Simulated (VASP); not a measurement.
# OsRu (P-6m2) in VASP: notebook

Runs on OsRu. Level: r2SCAN. Tasks: single point, relaxation of cell and atoms.

All numbers are computed with VASP 6.6.1; they aren't measurements. Logs are shortened: lines on timing, memory, paths and dates and some standing lists are left out, and cuts for length are marked.

### Step 1. The cell of the first run

It takes space group P-6m2 (No. 187, hexagonal). Conventional cell: a = 2.715 Å, b = 2.715 Å, c = 4.306 Å, α = 90.00°, β = 90.00°, γ = 120.00°. Ru (site symmetry -6m2) has 6 Os at 2.66 Å and 6 Ru at 2.72 Å within 3.5 Å. Within 3.5 Å of Os (site symmetry -6m2) lie 6 Ru at 2.66 Å and 6 Os at 2.72 Å.

### Step 2. Single point, r2SCAN

Input file POSCAR:

```
OsRu
1.0
    2.7151303442      0.0000000000      0.0000000000
   -1.3575651721      2.3513718527      0.0000000000
    0.0000000000      0.0000000000      4.3059107474
Ru Os
1 1
Direct
    0.3333333333      0.6666666667      0.0000000000
    0.6666666667      0.3333333333      0.5000000000
```

Input file INCAR.step1:

```
SYSTEM = OsRu
PREC = Accurate
ENCUT = 520
ISMEAR = 1
SIGMA = 0.05
LREAL = .False.
LASPH = .True.
NELM = 60
NBANDS = 18
GGA = PE
ALGO = Normal
EDIFF = 1E-4
LWAVE = .True.
LCHARG = .False.
```

Input file INCAR.step2:

```
SYSTEM = OsRu
PREC = Accurate
ENCUT = 520
EDIFF = 1E-6
ISMEAR = 1
SIGMA = 0.05
LREAL = .False.
LASPH = .True.
NELM = 60
ALGO = Normal
ISIF = 2
LWAVE = .False.
LCHARG = .False.
METAGGA = R2SCAN
LMIXTAU = .True.
NBANDS = 18
ISTART = 1
```

Input file KPOINTS:

```
Automatic mesh
0
Gamma
  12 12 7
  0 0 0
```

Potentials or basis: VASP PAW PBE potentials, release 64 (Ru_pv, Os).

The run is started by

```console
$ cat potpaw_PBE.64/Ru_pv/POTCAR potpaw_PBE.64/Os/POTCAR > POTCAR
$ cp INCAR.step1 INCAR
$ mpirun -np 1 vasp_std > vasp.out
$ cp INCAR.step2 INCAR
$ mpirun -np 1 vasp_std > vasp.out
```

OUTCAR:

```text
SYSTEM = OsRu
   PREC = Accurate
   ENCUT = 520
   EDIFF = 1E-6
   ISMEAR = 1
   LREAL = .False.
   LASPH = .True.
   NELM = 60
   ISIF = 2
   METAGGA = R2SCAN
   ISTART = 1

 ion  position               nearest neighbor table
   1  0.333  0.667  0.000-   2 2.66   2 2.66   2 2.66   2 2.66   2 2.66   2 2.66
   2  0.667  0.333  0.500-   1 2.66   1 2.66   1 2.66   1 2.66   1 2.66   1 2.66

  LATTYP: Found a hexagonal cell.
 ALAT       =     2.7151303442
 C/A-ratio  =     1.5858946723

  Lattice vectors:

 A1 = (   2.7151303442,   0.0000000000,   0.0000000000)
 A2 = (  -1.3575651721,   2.3513718527,   0.0000000000)
 A3 = (   0.0000000000,   0.0000000000,   4.3059107474)

Analysis of symmetry for initial positions (statically):
=====================================================================
 Subroutine PRICEL returns:
 Original cell was already a primitive cell.

 Routine SETGRP: Setting up the symmetry group for a
 hexagonal supercell.

 Subroutine GETGRP returns: Found 12 space group operations
 (whereof 12 operations were pure point group operations)
 out of a pool of 24 trial point group operations.

The static configuration has the point symmetry D_3h.

Analysis of symmetry for dynamics (positions and initial velocities):
=====================================================================
 Subroutine PRICEL returns:
 Original cell was already a primitive cell.

 Routine SETGRP: Setting up the symmetry group for a
 hexagonal supercell.

 Subroutine GETGRP returns: Found 12 space group operations
 (whereof 12 operations were pure point group operations)
 out of a pool of 24 trial point group operations.

The dynamic configuration has the point symmetry D_3h.

 Subroutine INISYM returns: Found 12 space group operations
 (whereof 12 operations are pure point group operations),
 and found     1 'primitive' translations

----------------------------------------------------------------------------------------

                                     Primitive cell

  volume of cell :      27.4901

  direct lattice vectors                    reciprocal lattice vectors
     2.715130344  0.000000000  0.000000000     0.368306443  0.212641824  0.000000000
    -1.357565172  2.351371853  0.000000000     0.000000000  0.425283648  0.000000000
     0.000000000  0.000000000  4.305910747     0.000000000  0.000000000  0.232238906

  length of vectors
     2.715130344  2.715130344  4.305910747     0.425283648  0.425283648  0.232238906

[... 79 lines left out ...]
   NELM   =     60;   NELMIN=  2; NELMDL=  0     # of ELM steps
   EDIFF  = 0.1E-05   stopping-criterion for ELM
   LREAL  =      F    real-space projection
   EDIFFG = 0.1E-04   stopping-criterion for IOM
   NSW    =      0    number of steps for IOM
   IBRION =     -1    ionic relax: 0-MD 1-quasi-New 2-CG
   NFREE  =      0    steps in history (QN), initial steepest desc. (CG)
   ISIF   =      2    stress and relaxation
   ISYM   =      2    0-nonsym 1-usesym 2-fastsym
   POTIM  = 0.5000    time-step for ionic-motion
   TEBEG  =    0.0;   TEEND  =   0.0 temperature during run
   PSTRESS=    0.0 pullay stress
   NELECT =      22.0000    total number of electrons
   NUPDOWN=      -1.0000    fix difference up-down
   EMIN   =  10.00;   EMAX   =-10.00  energy-range for DOS
   EFERMI =   0.00;   METHOD = LEGACY
   ISMEAR =     1;   SIGMA  =   0.05  broadening in eV -4-tet -1-fermi 0-gaus
   EFERMI_NEDOS =   21; number of points for ismear=-14 and -15
   IALGO  =     38    algorithm
   IMIX   =      4    mixing-type and parameters
     AMIX     =   0.40;   BMIX     =  1.00
     AMIX_MAG =   1.60;   BMIX_MAG =  1.00
  volume/ion in A,a.u.               =      13.75        92.76
  Fermi-wavevector in a.u.,A,eV,Ry     =   1.519929  2.872250 31.431976  2.310185
  Thomas-Fermi vector in A             =   2.628849
   LORBIT       =      0    0 simple, 1 ext, 2 COOP (PROOUT), +10 PAW based schemes
   METAGGA = R2SCAN    functional components
   LHFCALC =     F    Hartree Fock is set to
   AEXX    =    0.0000 exact exchange contribution
   IVDW    =     0    specifies the selected vdW correction
   LEPSILON=     F    determine dielectric tensor
   LRPA    =     F    only Hartree local field effects (RPA)
 non-spin polarized calculation
 Methfessel and Paxton  Order N= 1 SIGMA  =   0.05
  energy-cutoff  :      520.00
  volume of cell :       27.49
 maximum number of plane-waves:       759
   NGX = 11   NGY = 11   NGZ = 17

 number of electron      22.0000006 magnetization

 Free energy of the ion-electron system (eV)
  ---------------------------------------------------
  ext. energy  EPLUGINS =         0.00000000
  ---------------------------------------------------
  free energy    TOTEN  =       -78.44790205 eV

  energy without entropy =      -78.44781735  energy(sigma->0) =      -78.44787382

 E-fermi :  11.0846     XC(G=0): -15.4186

 val. band max:       11.0839246244   @ k =   0.3333   0.1667   0.2857
 cond. band min:      11.1020632638   @ k =   0.3333   0.0833   0.2857
 fundamental gap:      0.0181386394
 Fermi energy:        11.0846374312

 k-point     1 :       0.0000    0.0000    0.0000
  band No.  band energies     occupation
      1     -33.5832      2.00000
      2     -33.0927      2.00000
      3     -33.0927      2.00000
      4       0.7980      2.00000
      5       3.8833      2.00000
      6       8.0588      2.00000
[... 481 lines left out ...]
      5       4.7953      2.00000
      6       5.8551      2.00000
[... 10 lines left out ...]
     17      22.2246      0.00000
     18      23.8281      0.00000

 [... further k-points ...]

------------------------ aborting loop because EDIFF is reached ----------------------------------------

  FORCE on cell =-STRESS in cart. coord.  units (eV):
  Direction    XX          YY          ZZ          XY          YZ          ZX
  --------------------------------------------------------------------------------------
  -------------------------------------------------------------------------------------
  Total        0.2322026      0.2322026      0.2727685      0.0000000      0.0000000      0.0000000
  in kB       13.5332031     13.5332031     15.8974613      0.0000000      0.0000000      0.0000000
  external PRESSURE =      14.3212892 kB  Pullay stress =       0.0000000 kB

 VOLUME and BASIS-vectors are now :
 -----------------------------------------------------------------------------
  energy-cutoff  :      520.00
  volume of cell :       27.49
      direct lattice vectors                 reciprocal lattice vectors
     2.715130344  0.000000000  0.000000000     0.368306443  0.212641824  0.000000000
    -1.357565172  2.351371853  0.000000000     0.000000000  0.425283648  0.000000000
     0.000000000  0.000000000  4.305910747     0.000000000  0.000000000  0.232238906

 POSITION                                       TOTAL-FORCE (eV/Angst)
 -----------------------------------------------------------------------------------
     -0.00000      1.56758      0.00000         0.000000      0.000000      0.000000
      1.35757      0.78379      2.15296        -0.000000     -0.000000      0.000000
 -----------------------------------------------------------------------------------
    total drift:                                0.000000     -0.000000     -0.000000

  FREE ENERGIE OF THE ION-ELECTRON SYSTEM (eV)
  ---------------------------------------------------
  free  energy   TOTEN  =       -78.4479020528 eV

  energy  without entropy=      -78.4478173517  energy(sigma->0) =      -78.44787382
```

Wall time 76 s (1 thread of Intel Xeon Platinum 8488C (Sapphire Rapids), shared host); peak memory 0.17 GiB.

What came out:

| Property | Result |
| --- | --- |
| Free energy | -78.4479 eV |
| Pressure | 1.4 GPa |
| Band gap on the k mesh | zero (bands 11 and 12 overlap by 3.19 eV) |

Caveat: an empty level that is flat over the whole mesh marks a ghost state of the potentials, not a band; the PAW data sets were made with another functional, which shifts forces and pressure a little; spin-orbit coupling is left out, which moves the levels of the heavy elements.

### Step 3. Relaxation of cell and atoms, r2SCAN

This run uses another cell than the first one, of 13.85 Å³/atom.

Input file POSCAR:

```
OsRu
1.0
    2.7270104600      0.0000000000      0.0000000000
   -1.3635052300      2.3616603300      0.0000000000
    0.0000000000      0.0000000000      4.3003200600
Ru Os
1 1
Direct
    0.3333333300      0.6666666700      0.0000000000
    0.6666666700      0.3333333300      0.5000000000
```

Input file INCAR.step1:

```
SYSTEM = OsRu
PREC     = Accurate       ! precision mode
ENCUT    = 600            ! plane-wave cutoff, eV
ISMEAR   = 1              ! smearing method
SIGMA    = 0.05           ! smearing width, eV
LREAL    = .False.        ! projectors in reciprocal space
LASPH    = .True.         ! aspherical terms in the spheres
NELM     = 60             ! most SCF steps
GGA      = PE             ! functional
ALGO     = Normal         ! electronic algorithm
EDIFF    = 1E-4           ! SCF threshold, eV
LWAVE    = .True.         ! write WAVECAR
LCHARG   = .False.        ! write CHGCAR
```

Input file INCAR.step2:

```
SYSTEM = OsRu
PREC     = Accurate       ! precision mode
ENCUT    = 600            ! plane-wave cutoff, eV
EDIFF    = 1E-7           ! SCF threshold, eV
ISMEAR   = 1              ! smearing method
SIGMA    = 0.05           ! smearing width, eV
LREAL    = .False.        ! projectors in reciprocal space
LASPH    = .True.         ! aspherical terms in the spheres
NELM     = 60             ! most SCF steps
ALGO     = Normal         ! electronic algorithm
ISIF     = 3              ! what is computed and relaxed
LWAVE    = .False.        ! write WAVECAR
LCHARG   = .False.        ! write CHGCAR
METAGGA  = R2SCAN         ! meta-GGA
LMIXTAU  = .True.       
IBRION   = 2              ! ionic algorithm
NSW      = 100            ! ionic steps
EDIFFG   = -0.1           ! ionic threshold
ISTART   = 1
```

KPOINTS is that of step 2.

Potentials or basis: VASP PAW PBE potentials, release 64 (Ru_pv, Os).

The run is started by

```console
$ cat potpaw_PBE.64/Ru_pv/POTCAR potpaw_PBE.64/Os/POTCAR > POTCAR
$ cp INCAR.step1 INCAR
$ mpirun -np 1 vasp_std > vasp.out
$ cp INCAR.step2 INCAR
$ mpirun -np 1 vasp_std > vasp.out
```

Wall time 5.8 min (1 thread of Intel Xeon Platinum 8488C (Sapphire Rapids), shared host); peak memory 0.2 GiB.

Results (log left out):

```
Free energy                           : -78.4474 eV
Relaxed volume                        : 13.80 Å³/atom
Relaxed cell                          : a = 2.718 Å, b = 2.718 Å, c = 4.312 Å, α = 90.00°, β = 90.00°, γ = 120.00°
Space group after relaxing (to 0.1 Å) : P-6m2 (No. 187)
Energy gained by relaxing             : 0.8 meV/atom
Ionic steps                           : 5
Pressure after relaxing               : 0.0 GPa
Band gap on the k mesh                : zero (bands 11 and 12 overlap by 3.17 eV)
```

The path:
```csv
step,energy change (eV),largest force (eV/Å),pressure (GPa),volume (Å³)
1,0.0000,0.0000,-1.29,27.70
2,0.0059,0.0000,4.95,27.25
3,-0.0014,0.0000,0.55,27.56
4,-0.0009,0.0000,-1.17,27.68
5,-0.0016,0.0000,0.01,27.59
```

Final structure:
```xyz
2
Lattice="2.7184 0.0000 0.0000 -1.3592 2.3542 0.0000 0.0000 0.0000 4.3120" Properties=species:S:1:pos:R:3 pbc="T T T"
Ru    0.0000    1.5695    0.0000
Os    1.3592    0.7847    2.1560
```

Levels at points of the mesh, in eV from the Fermi level:
```csv
k point,band 7,band 8,band 9,band 10,band 11,band 12,band 13,band 14,band 15
"(0.00, 0.00, 0.00)",-3.01,-2.81,-2.22,-2.22,-1.60,-1.60,0.55,1.45,1.45
"(0.50, 0.00, 0.00)",-3.46,-2.52,-2.51,-1.83,1.40,2.29,2.61,4.14,6.23
```

Caveat: the PAW data sets were made with another functional, which shifts forces and pressure a little; spin-orbit coupling is left out, which moves the levels of the heavy elements.
